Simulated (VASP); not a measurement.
# CdAu (P-6m2) in VASP: a series of runs, part 2 of 2

VASP 6.6.1. Earlier steps stand in the parts before.

## 4. Single point, PBEsol

This run uses another cell than the first one, of 15.62 Å³/atom.

INCAR

```
PREC     = Accurate       # precision mode
ENCUT    = 520            # plane-wave cutoff, eV
EDIFF    = 1E-6           # SCF threshold, eV
ISMEAR   = 0              # smearing method
SIGMA    = 0.15           # smearing width, eV
LREAL    = False          # projectors in reciprocal space
LASPH    = True           # aspherical terms in the spheres
NELM     = 80             # most SCF steps
ALGO     = Normal         # electronic algorithm
ISIF     = 2              # what is computed and relaxed
LWAVE    = False          # write WAVECAR
LCHARG   = False          # write CHGCAR
GGA      = PS             # functional
NBANDS   = 18             # bands
```

KPOINTS

```
Automatic mesh
0
Gamma
  18 18 10
```

POSCAR

```
CdAu
1.0
    2.8774000000      0.0000000000      0.0000000000
   -1.4387000000      2.4919014968      0.0000000000
    0.0000000000      0.0000000000      4.3561000000
Cd Au
1 1
Direct
    0.0000000000      0.0000000000      0.0000000000
    0.3333333333      0.6666666667      0.5000000000
```

Potentials or basis: VASP PAW PBE potentials, release 64 (Cd, Au).

The run is started by

```bash
$ cat potpaw_PBE.64/Cd/POTCAR potpaw_PBE.64/Au/POTCAR > POTCAR
$ mpirun -np 1 vasp_std > vasp.out
```

OUTCAR:

```text
PREC = Accurate
   ENCUT = 520
   EDIFF = 1E-6
   ISMEAR = 0
   LREAL = False
   LASPH = True
   NELM = 80
   ISIF = 2
   GGA = PS

 ion  position               nearest neighbor table
   1  0.000  0.000  0.000-   2 2.74   2 2.74   2 2.74   2 2.74   2 2.74   2 2.74
   2  0.333  0.667  0.500-   1 2.74   1 2.74   1 2.74   1 2.74   1 2.74   1 2.74

  LATTYP: Found a hexagonal cell.
 ALAT       =     2.8774000000
 C/A-ratio  =     1.5139014388

  Lattice vectors:

[... 691 lines left out ...]

------------------------ aborting loop because EDIFF is reached ----------------------------------------

  FORCE on cell =-STRESS in cart. coord.  units (eV):
  Direction    XX          YY          ZZ          XY          YZ          ZX
  --------------------------------------------------------------------------------------
  -------------------------------------------------------------------------------------
  Total        5.2689576      5.2689576      6.7613372      0.0000000      0.0000000      0.0000000
  in kB      270.2752832    270.2752831    346.8280615      0.0000000      0.0000000      0.0000000
  external PRESSURE =     295.7928759 kB  Pullay stress =       0.0000000 kB

 VOLUME and BASIS-vectors are now :
 -----------------------------------------------------------------------------
  energy-cutoff  :      520.00
  volume of cell :       31.23
      direct lattice vectors                 reciprocal lattice vectors
     2.877400000  0.000000000  0.000000000     0.347535970  0.200649986  0.000000000
    -1.438700000  2.491901497  0.000000000     0.000000000  0.401299972  0.000000000
     0.000000000  0.000000000  4.356100000     0.000000000  0.000000000  0.229563141

 POSITION                                       TOTAL-FORCE (eV/Angst)
 -----------------------------------------------------------------------------------
      0.00000      0.00000      0.00000         0.000000      0.000000      0.000000
     -0.00000      1.66127      2.17805        -0.000000     -0.000000      0.000000
 -----------------------------------------------------------------------------------
    total drift:                                0.000000     -0.000000     -0.000000

  FREE ENERGIE OF THE ION-ELECTRON SYSTEM (eV)
  ---------------------------------------------------
  free  energy   TOTEN  =        -4.9287086944 eV

  energy  without entropy=       -4.9211520356  energy(sigma->0) =       -4.92493037
```

OSZICAR:

```text
N       E                     dE             d eps       ncg     rms          rms(c)
DAV:   1     0.155610076000E+03    0.15561E+03   -0.12752E+04  8360   0.129E+03
DAV:   2    -0.228335267734E+01   -0.15789E+03   -0.15199E+03  8258   0.320E+02
DAV:   3    -0.541872051933E+01   -0.31354E+01   -0.31257E+01  9386   0.511E+01
DAV:   4    -0.542840951371E+01   -0.96890E-02   -0.96881E-02  8930   0.261E+00
DAV:   5    -0.542847423096E+01   -0.64717E-04   -0.64716E-04  8852   0.232E-01    0.143E+01
DAV:   6    -0.498823885192E+01    0.44024E+00   -0.10805E+00  8368   0.992E+00    0.859E+00
DAV:   7    -0.493400809934E+01    0.54231E-01   -0.10020E-01  9024   0.495E+00    0.343E+00
DAV:   8    -0.492943192273E+01    0.45762E-02   -0.18228E-02  8704   0.169E+00    0.245E-01
DAV:   9    -0.492873000599E+01    0.70192E-03   -0.21242E-03  8602   0.534E-01    0.101E-01
DAV:  10    -0.492870650618E+01    0.23500E-04   -0.15764E-04  8676   0.106E-01    0.233E-02
DAV:  11    -0.492870833635E+01   -0.18302E-05   -0.32579E-06  8722   0.144E-02    0.547E-03
DAV:  12    -0.492870869443E+01   -0.35808E-06   -0.27850E-07  4414   0.463E-03
   1 F= -.49287087E+01 E0= -.49249304E+01  d E =-.755666E-02
```

It took 50 s on 1 thread of Intel Xeon Platinum 8124M at 3.00GHz (Skylake/Cascade Lake), shared host; peak memory 0.26 GiB.

Results:

```
Free energy            : -4.9287 eV
Pressure               : 29.6 GPa
Band gap on the k mesh : zero (an odd number of electrons rules out a gap without spin polarisation)
```

Stress tensor (GPa, compression positive):
```
27.03  0.00  0.00
 0.00 27.03  0.00
 0.00  0.00 34.68
```

Caveat: the cell stands under pressure; the PAW data sets were made with another functional, which shifts forces and pressure a little; spin-orbit coupling is left out, which moves the levels of the heavy elements.

## 5. Single point, PBEsol

This run uses another cell than the first one, of 15.71 Å³/atom.

INCAR

```
ALGO = Normal
EDIFF = 1E-6
ENCUT = 520
GGA = PS
ISIF = 2
ISMEAR = 0
LASPH = True
LCHARG = False
LREAL = False
LWAVE = False
NBANDS = 18
NELM = 100
PREC = Accurate
SIGMA = 0.15
```

KPOINTS

```
k-points
0
Gamma
  18 18 10
```

POSCAR

```
CdAu
1.0
    2.9279000000      0.0000000000      0.0000000000
   -1.4639500000      2.5356357797      0.0000000000
    0.0000000000      0.0000000000      4.2334000000
Cd Au
1 1
Direct
    0.0000000000      0.0000000000      0.0000000000
    0.3333333333      0.6666666667      0.5000000000
```

The run is started by

```bash
$ cat potpaw_PBE.64/Cd/POTCAR potpaw_PBE.64/Au/POTCAR > POTCAR
$ mpirun -np 1 vasp_std > vasp.out
```

Wall time 52 s (1 thread of Intel Xeon Platinum 8124M at 3.00GHz (Skylake/Cascade Lake), shared host); peak memory 0.26 GiB.

Results (log left out):

- Free energy: -4.9077 eV
- Pressure: 29.9 GPa
- Band gap on the k mesh: zero (an odd number of electrons rules out a gap without spin polarisation)

Stress tensor (GPa, compression positive):
```
26.14  0.00  0.00
 0.00 26.14  0.00
 0.00  0.00 37.41
```

Levels at points of the mesh, in eV from the Fermi level:
```
           k point  band 9  band 10  band 11  band 12  band 13  band 14  band 15  band 16
(0.00, 0.00, 0.00)   -5.23    -3.88    -3.88    -1.56     3.42    13.25    15.20    15.20
(0.50, 0.00, 0.00)   -3.87    -2.79    -2.79    -0.31     5.88     6.24     7.51     8.21
(0.00, 0.00, 0.50)   -4.96    -4.96    -3.93    -3.93    11.74    13.16    13.92    14.45
(0.50, 0.00, 0.50)   -4.12    -2.78    -2.04    -1.04     2.14     2.89    11.58    11.73
```

Caveat: the cell stands under pressure; the PAW data sets were made with another functional, which shifts forces and pressure a little; spin-orbit coupling is left out, which moves the levels of the heavy elements.

## 6. Summary

| cell | gap on the mesh (eV) | pressure (GPa) |
| --- | --- | --- |
| a = 3.180, b = 3.180, c = 4.970 Å, angles 90.0, 90.0, 120.0°, 2 atoms | none | -12.2 |
| a = 2.877, b = 2.877, c = 4.233 Å, angles 90.0, 90.0, 120.0°, 2 atoms | none | 39.0 |
| a = 2.877, b = 2.877, c = 4.356 Å, angles 90.0, 90.0, 120.0°, 2 atoms | none | 29.6 |
| a = 2.928, b = 2.928, c = 4.233 Å, angles 90.0, 90.0, 120.0°, 2 atoms | none | 29.9 |

Alike in all rows: task single point; level PBEsol; potentials or basis VASP PAW PBE potentials, release 64 (Cd, Au); no spin polarisation; k mesh 18 × 18 × 10; cutoff (eV) 520; smearing gaussian 0.15 eV.

Caveats: the PAW data sets were made with another functional, which shifts forces and pressure a little; spin-orbit coupling is left out, which moves the levels of the heavy elements; the cell stands under pressure (at least some runs); the cell stands under tension (at least some runs).

Total energies depend on the potentials used, so only differences within one code and one set of settings carry meaning.
